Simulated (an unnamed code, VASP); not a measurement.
# SbAs in two plane-wave programs, part 2 of 2

Wanted: the spread between two codes on one cell, functional and k mesh. The cell is taken from a series of VASP runs on this material, whose earlier steps may have relaxed, scaled or displaced it; both programs get it as it stands.

VASP 6.6.1 and the unnamed code.

So far: The structure; VASP: relaxation of cell and atoms, PBEsol, spin-orbit coupling.

## 3. The unnamed code: relaxation of cell and atoms, PBEsol, spin-orbit coupling

Level of this step: the unnamed code beside VASP: Kohn-Sham DFT, plane waves, PBEsol, spin-orbit coupling (unnamed code).

The unnamed code runs on its fully relativistic PAW (standard-fr) files.

The same cell, functional, mesh and smearing now go to the unnamed code, which takes its cutoff from its data sets.

input.yaml

```yaml
crystal:
  lattice:
    - [2.0273604935, 1.1704971267, 3.5429657089]
    - [-2.0273604935, 1.1704971267, 3.5429657089]
    - [0.0, -2.3409942533, 3.5429657089]
  atoms:
    - { symbol: Sb, position: [0.7671886796, 0.7671886796, 0.7671886796] }
    - { symbol: As, position: [0.2328133204, 0.2328133204, 0.2328133204] }
hamiltonian:
  xc: pbesol
  pseudopotentials: { kind: paw_fr }
magnetization:
  noncollinear: true
  spin_orbit: true
kpoints:
  mp_grid: { grid: [6, 6, 6] }
scf:
  occupations: { method: gaussian, width: 0.03 }
relax:
  f_tol: 0.01
  max_steps: 60
  cell: { stress_tol: 0.05 }
output:
  forces: true
  stress: true
  write_density: true
  write_potential: true
  elf: true
  volumetric_format: npy
```

Command:

```console
$ dft run input.yaml --threads 4 --pin off --max-ram 9216MiB --backend cpu --events-out ev --progress --plain --runs-dir out
```

Numbers of over 12 decimals in the logs are rounded to 6 here.

The log of the run:

```text
Engine: dft, aarch64-unknown-linux-gnu
Pseudopotentials: kind: paw_fr
Pseudopotential: Sb, paw_fr, valence charge 15, recommended cutoff 420 eV (normal), Sb.paw#standard-fr
Pseudopotential: As, paw_fr, valence charge 15, recommended cutoff 420 eV (normal), As.paw#standard-fr
Functional definition: PBEsol
  exchange = pbesol_x
  correlation = pbesol_c
non-collinear run that drives no moment, with spin-orbit: no starting moment large enough to seed its density (crystal.atoms[].spin), no starting occupations that ask for one, no magnetisation constraint and no magnetic field, so the semilocal B_xc is pinned to zero
Crystal: 2 atoms, lattice volume = 50.445 Å³
Basis set: ecut = 420 eV, 977 PW (Γ), exchange–correlation on 60×60×60 points (8 copies of the dense FFT grid, shifted against one another)
Bands: 38, of which v1, the nominal top of the filled ones, is band 30 counted from 1 (29 counted from 0)
Symmetry: 6 space group operations + 6 with time reversal
Magnetic group: BNS 160.66 (UNI 1296), of the structure as read, at distance tolerance 3.7e-5 Å
k-points: 32 of 216 (time reversal used)
Projection manifold: j_resolved (fully-relativistic pseudo-atomic orbitals)
Non-local potential: Sb, projectors of the file, l = 0: 2, l = 1: 4, l = 2: 4, l = 3: 4
Non-local potential: As, projectors of the file, l = 0: 2, l = 1: 4, l = 2: 6, l = 3: 2
PAW form: soft (Blöchl's): semilocal exchange-correlation on the pseudo side does not see the compensation charge
PAW frozen core: Sb, regenerated for the run's functional, and the local potential with it (the file was generated under x = pbe(κ = 0.804, μ = 0.219515), c = pbe(β = 0.066725))
PAW frozen core: As, regenerated for the run's functional, and the local potential with it (the file was generated under x = pbe(κ = 0.804, μ = 0.219515), c = pbe(β = 0.066725))
PAW one-centre angular grid: Sb, 590 points (default); XC on 64 Gauss nodes
PAW one-centre angular grid: As, 590 points (default); XC on 64 Gauss nodes
Initial density: superposition of atomic densities (chi_scale 0.1, normalization cell, long waves kept (reshape's long-wave potential 0.00 eV rms))
Initial wavefunctions: pseudopotential atomic-orbital guess
Functional: x = pbesol(κ = 0.804, μ = 0.123457), c = pbesol(β = 0.046)
SCF iter   1: F=—  HF=-11223.655898 eV  |F-HF|=—  |Δ(HF+E_count)|=         —  Δρ=1.86e-2  dr2=1.35e-1  dr2_m=0.00e0 (ungated)  ethr=3.10e-3  |M|=0.00e0 ∫|m|=0.00e0 μB  |m|>n=0.0e0 m-floor=0.0e0 τ_xc=0.0e0  β_m=0.30  ⟨swp⟩=9.8  Hψ=6344  notcnv=0
preconditioner: auto → Kerker (q_TF=auto, 2.502 Å⁻¹)  [metal: Δε(μ)=0.010 eV  Ē_g=9.450 eV  σ=0.030 eV  W_gap=0.19  n_scr=14 (ndim 8)  ℏωp=16.5 eV  f_vac=0.000  D(μ)=1.01/eV (n_scr^D=8)]
spin=Noncollinear: Kerker preconditioning applied to the charge; magnetization (m_x, m_y, m_z) channels mix plain (no charge-response kernel on spin).
SCF iter   2: F=—  HF=-11223.647190 eV  |F-HF|=—  |Δ(HF+E_count)|=   8.71e-3  Δρ=1.46e-2  dr2=8.53e-2  dr2_m=0.00e0 (ungated)  ethr=4.51e-4  |M|=0.00e0 ∫|m|=0.00e0 μB  |m|>n=0.0e0 m-floor=0.0e0 τ_xc=0.0e0  β_m=0.60  ⟨swp⟩=1.2  Hψ=1487  notcnv=0  defer=22
SCF iter   3: F=—  HF=-11223.634095 eV  |F-HF|=—  |Δ(HF+E_count)|=   1.31e-2  Δρ=2.09e-3  dr2=2.61e-3  dr2_m=0.00e0 (ungated)  ethr=2.84e-4  |M|=0.00e0 ∫|m|=0.00e0 μB  |m|>n=0.0e0 m-floor=0.0e0 τ_xc=0.0e0  β_m=0.71  ⟨swp⟩=2.8  Hψ=1588  notcnv=0  defer=42
SCF iter   4: F=—  HF=-11223.633776 eV  |F-HF|=—  |Δ(HF+E_count)|=   3.18e-4  Δρ=9.61e-4  dr2=7.18e-4  dr2_m=0.00e0 (ungated)  ethr=8.69e-6  |M|=0.00e0 ∫|m|=0.00e0 μB  |m|>n=0.0e0 m-floor=0.0e0 τ_xc=0.0e0  β_m=0.85  ⟨swp⟩=2.9  Hψ=2286  notcnv=0  defer=78
SCF iter   5: F=—  HF=-11223.633849 eV  |F-HF|=—  |Δ(HF+E_count)|=   7.25e-5  Δρ=3.54e-4  dr2=1.04e-4  dr2_m=0.00e0 (ungated)  ethr=2.39e-6  |M|=0.00e0 ∫|m|=0.00e0 μB  |m|>n=0.0e0 m-floor=0.0e0 τ_xc=0.0e0  β_m=0.88  ⟨swp⟩=2.8  Hψ=2079  notcnv=0  defer=78
SCF iter   6: F=—  HF=-11223.633855 eV  |F-HF|=—  |Δ(HF+E_count)|=   6.02e-6  Δρ=1.27e-4  dr2=1.15e-5  dr2_m=0.00e0 (ungated)  ethr=3.45e-7  |M|=0.00e0 ∫|m|=0.00e0 μB  |m|>n=0.0e0 m-floor=0.0e0 τ_xc=0.0e0  β_m=0.80  ⟨swp⟩=2.0  Hψ=2100  notcnv=0  defer=78
SCF iter   7: F=—  HF=-11223.633849 eV  |F-HF|=—  |Δ(HF+E_count)|=   6.04e-6  Δρ=4.49e-5  dr2=1.16e-6  dr2_m=0.00e0 (ungated)  ethr=3.85e-8  |M|=0.00e0 ∫|m|=0.00e0 μB  |m|>n=0.0e0 m-floor=0.0e0 τ_xc=0.0e0  β_m=0.86  ⟨swp⟩=2.0  Hψ=2100  notcnv=0  defer=78
SCF iter   8: F=-11223.633849 eV  HF=-11223.633849 eV  |F-HF|=8.64e-9  |Δ(HF+E_count)|=   1.44e-7  Δρ=8.23e-6  dr2=2.94e-8  dr2_m=0.00e0 (ungated)  ethr=3.33e-10  |M|=0.00e0 ∫|m|=0.00e0 μB  |m|>n=0.0e0 m-floor=0.0e0 τ_xc=0.0e0  ⟨swp⟩=6.4  Hψ=7058  notcnv=0
SCF 1 converged in 8 iterations: F = -11223.633849 eV  dr2 = 2.94e-8
  greatest PAW one-centre occupation: 0.999 electrons in one spin orbital (limit 2), on the As atom at site 1 (counted from 0), in its partial waves of l = 2
relax step   1: F+E_penalty+E_count = -11223.63384906 eV  Δ(F+E_penalty+E_count) = +0.000e0 eV  max|allowed force component| = 5.595e-2 eV/Å  Δτ_max = 0.0000 Å  P = -0.227 GPa  Ω = 50.445 Å³  (8 SCF iters, dr2 threshold 1.00e-7 eV, accepted)
[...]
relax step   2: F+E_penalty+E_count = -11223.63379106 eV  Δ(F+E_penalty+E_count) = +5.801e-5 eV  max|allowed force component| = 6.435e-2 eV/Å  Δτ_max = 0.0095 Å  P = +0.241 GPa  Ω = 50.328 Å³  energy of the carried Pulay correction = +2.417e-5 eV  (5 SCF iters, dr2 threshold 1.96e-7 eV, rejected (line search))
[...]
relax step   3: F+E_penalty+E_count = -11223.63416131 eV  Δ(F+E_penalty+E_count) = -3.122e-4 eV  max|allowed force component| = 1.246e-3 eV/Å  Δτ_max = 0.0044 Å  P = +0.010 GPa  Ω = 50.383 Å³  energy of the carried Pulay correction = +1.292e-5 eV  (8 SCF iters, accepted)
[...]
relax step   4: F+E_penalty+E_count = -11223.63415212 eV  Δ(F+E_penalty+E_count) = +9.186e-6 eV  max|allowed force component| = 1.245e-3 eV/Å  Δτ_max = 0.0000 Å  P = +0.010 GPa  Ω = 50.383 Å³  stress off target by 1.70e-2 GPa  SCF on the basis re-selected at this cell (its energy is not comparable with the rows above)  (4 SCF iters)
basis re-selected at this cell: Δ(F+E_penalty+E_count) = +9.186e-6 eV, ΔP = +0.000 GPa vs the last step (what re-selecting the basis moved, of the pressure what is left beyond the Pulay correction that the steps carried, after the strain that the cell walked since its last selection, with what the two solves' SCF thresholds leave and, on support functions, any second-order correction that the steps lacked; it is no m [...]
SCF converged after 4 iterations
Magnetization: |M| = 0.0000 μB,  M = (+0.0000, +0.0000, +0.0000) μB
Absolute magnetization: 0.0000 μB (∫|m|)
  site 0: m = (+0.0000, +0.0000, +0.0000) μB, |m| = 0.0000 μB  (R = 1.12 Å)
  site 1: m = (+0.0000, +0.0000, +0.0000) μB, |m| = 0.0000 μB  (R = 1.12 Å)
Free energy (F): -11223.634152 eV
Harris-Foulkes:  -11223.634152 eV  (|F-HF|=3.64e-12)
Internal energy: -11223.633686 eV  (E = F + TS)
E sigma→0 (E₀):  -11223.633919 eV
Entropy (-TS):   -0.000467 eV (-0.233 meV/atom)
Fermi energy:    10.564977 eV
--- Per-component energies (eV) ---
  E_band       = -395.695892
  E_kinetic    = 310.331639
  E_local      = -3245.596427  (includes V_loc(G=0)·N_el)
  E_nonlocal   = -303.741901
  E_hartree    = 1640.786463
  E_xc         = -216.595721
  E_vxc        = -176.236195  (∫ρ·V_xc dr)
  E_paw        = -6294.819769  (= ΣΔE_a)
  E_vpaw       = -262.025947  (= ΣTr[D̂ρ^β])
  E_aug_tail   = 0.000006  (compensation charges beyond the density's cutoff)
  E_ewald      = -3115.303185
  E_core_change = 1.305209  (= ΣΔE_core)
  E_smearing   = -0.000467  (= −TS)
  E_closure    = 0.000000  (closes the sum)
  Σ components = -11223.634152   (vs F -11223.634152, Δ=0.00e0)
--- Forces (eV/Å), atoms counted from 1 ---
  atom   1  Sb     0.00000000     0.00000000     0.00124495
  atom   2  As    -0.00000000    -0.00000000    -0.00124492
  max |Σ_I F_I| component: 2.76e-8 eV/Å
--- Stress (GPa, compression-positive) ---
        0.006085      -0.000000      -0.000000
       -0.000000       0.006085       0.000000
       -0.000000       0.000000       0.016955
  P = ⅓ Tr σ = 0.0097 GPa (0.097 kbar)
--- Band table (eV; the first three rows and the last of 32) ---
  k-point 0: bands = [... 26 lower, 8.6447, 8.6447, 8.7968, 8.7968, 12.7131, 12.7131, 13.5187, 13.5187, ... 4 higher]
  k-point 1: bands = [... 26 lower, 8.6065, 8.6207, 9.0650, 9.1378, 12.3565, 12.3588, 12.8211, 12.9557, ... 4 higher]
  k-point 2: bands = [... 26 lower, 8.4876, 8.5054, 9.5474, 9.6827, 11.1078, 11.3683, 11.5368, 11.6600, ... 4 higher]
  k-point 31: bands = [... 26 lower, 9.1840, 9.1840, 9.8635, 9.8635, 10.7386, 10.7386, 11.0954, 11.0954, ... 4 higher]
--- Relaxed structure (3 steps of the walk, 2 accepted, 1 SCFs on fresh bases) ---
  F+E_penalty+E_count = -11223.63415212 eV   max|allowed force component| = 1.245e-3 eV/Å   (the final SCF, on the basis selected at the relaxed cell)
  cell:  # Å, volume = 50.3826 Å³
    - [2.025969, 1.169694, 3.543436]
    - [-2.025969, 1.169694, 3.543436]
    - [0, -2.339387, 3.543436]
  atoms:
    - { symbol: Sb, position: [0.767607, 0.767607, 0.767607] }
    - { symbol: As, position: [0.232395, 0.232395, 0.232395] }
```

It took 12 s on 4 threads of Arm Neoverse V2, shared host; peak memory 0.61 GiB; 45 s of CPU time.

## 4. Comparison

Known differences besides the potentials themselves: spin-orbit coupling enters by fully relativistic files in the unnamed code and inside the spheres in VASP; both relaxations stop at a tolerance, which leaves soft axes loose, and VASP keeps its plane-wave basis; the data sets hold 30 valence electrons in the unnamed code (fully relativistic PAW (standard-fr) files) and 10 in VASP; the cutoff is 420 eV in the unnamed code and 450 eV in VASP; the unnamed code makes its cores anew for this functional, VASP keeps those of its PBE data sets; the unnamed code adds a Pulay correction to the stress that steers its cell, VASP none. Total energies have different zeros and are not compared.

Both answers:

```tsv
quantity	unnamed code	VASP	difference
volume (Å³)	50.38	50.45	-0.12 %
edge a after relaxation, in the typed setting (Å)	4.246	4.247	-0.01 %
```

The walks stopped with 0.01 GPa left in the unnamed code and 0.00 GPa in VASP; each walk ends within a tolerance, so the volume difference is uncertain by about these residues over the bulk modulus, most in soft cells.

## 5. What came out

| Item | Value |
| --- | --- |
| difference in volume (relaxation of cell and atoms, PBEsol, spin-orbit coupling) | -0.12 % |

What this shows: The difference in volume is -0.12 % (relaxation of cell and atoms, PBEsol, spin-orbit coupling), within the 1.2 % picked in this series as the mark of a large difference, as far as the stopping tolerances let one tell. How closely two codes agree says nothing of how well the functional describes the real material.

[Lines on the potential files, build, host, timing and source positions are cut from VASP's logs without a mark.]

[Logs are printed without paths, hosts, clocks, repeated set-up lines and the standing remarks that a program may print on its own settings, such as how far it seeks lower states.]

[Hosts, paths, dates, database ids (printed as entryN), source tags and the programs' standing remarks are cut or masked in the printed files.]
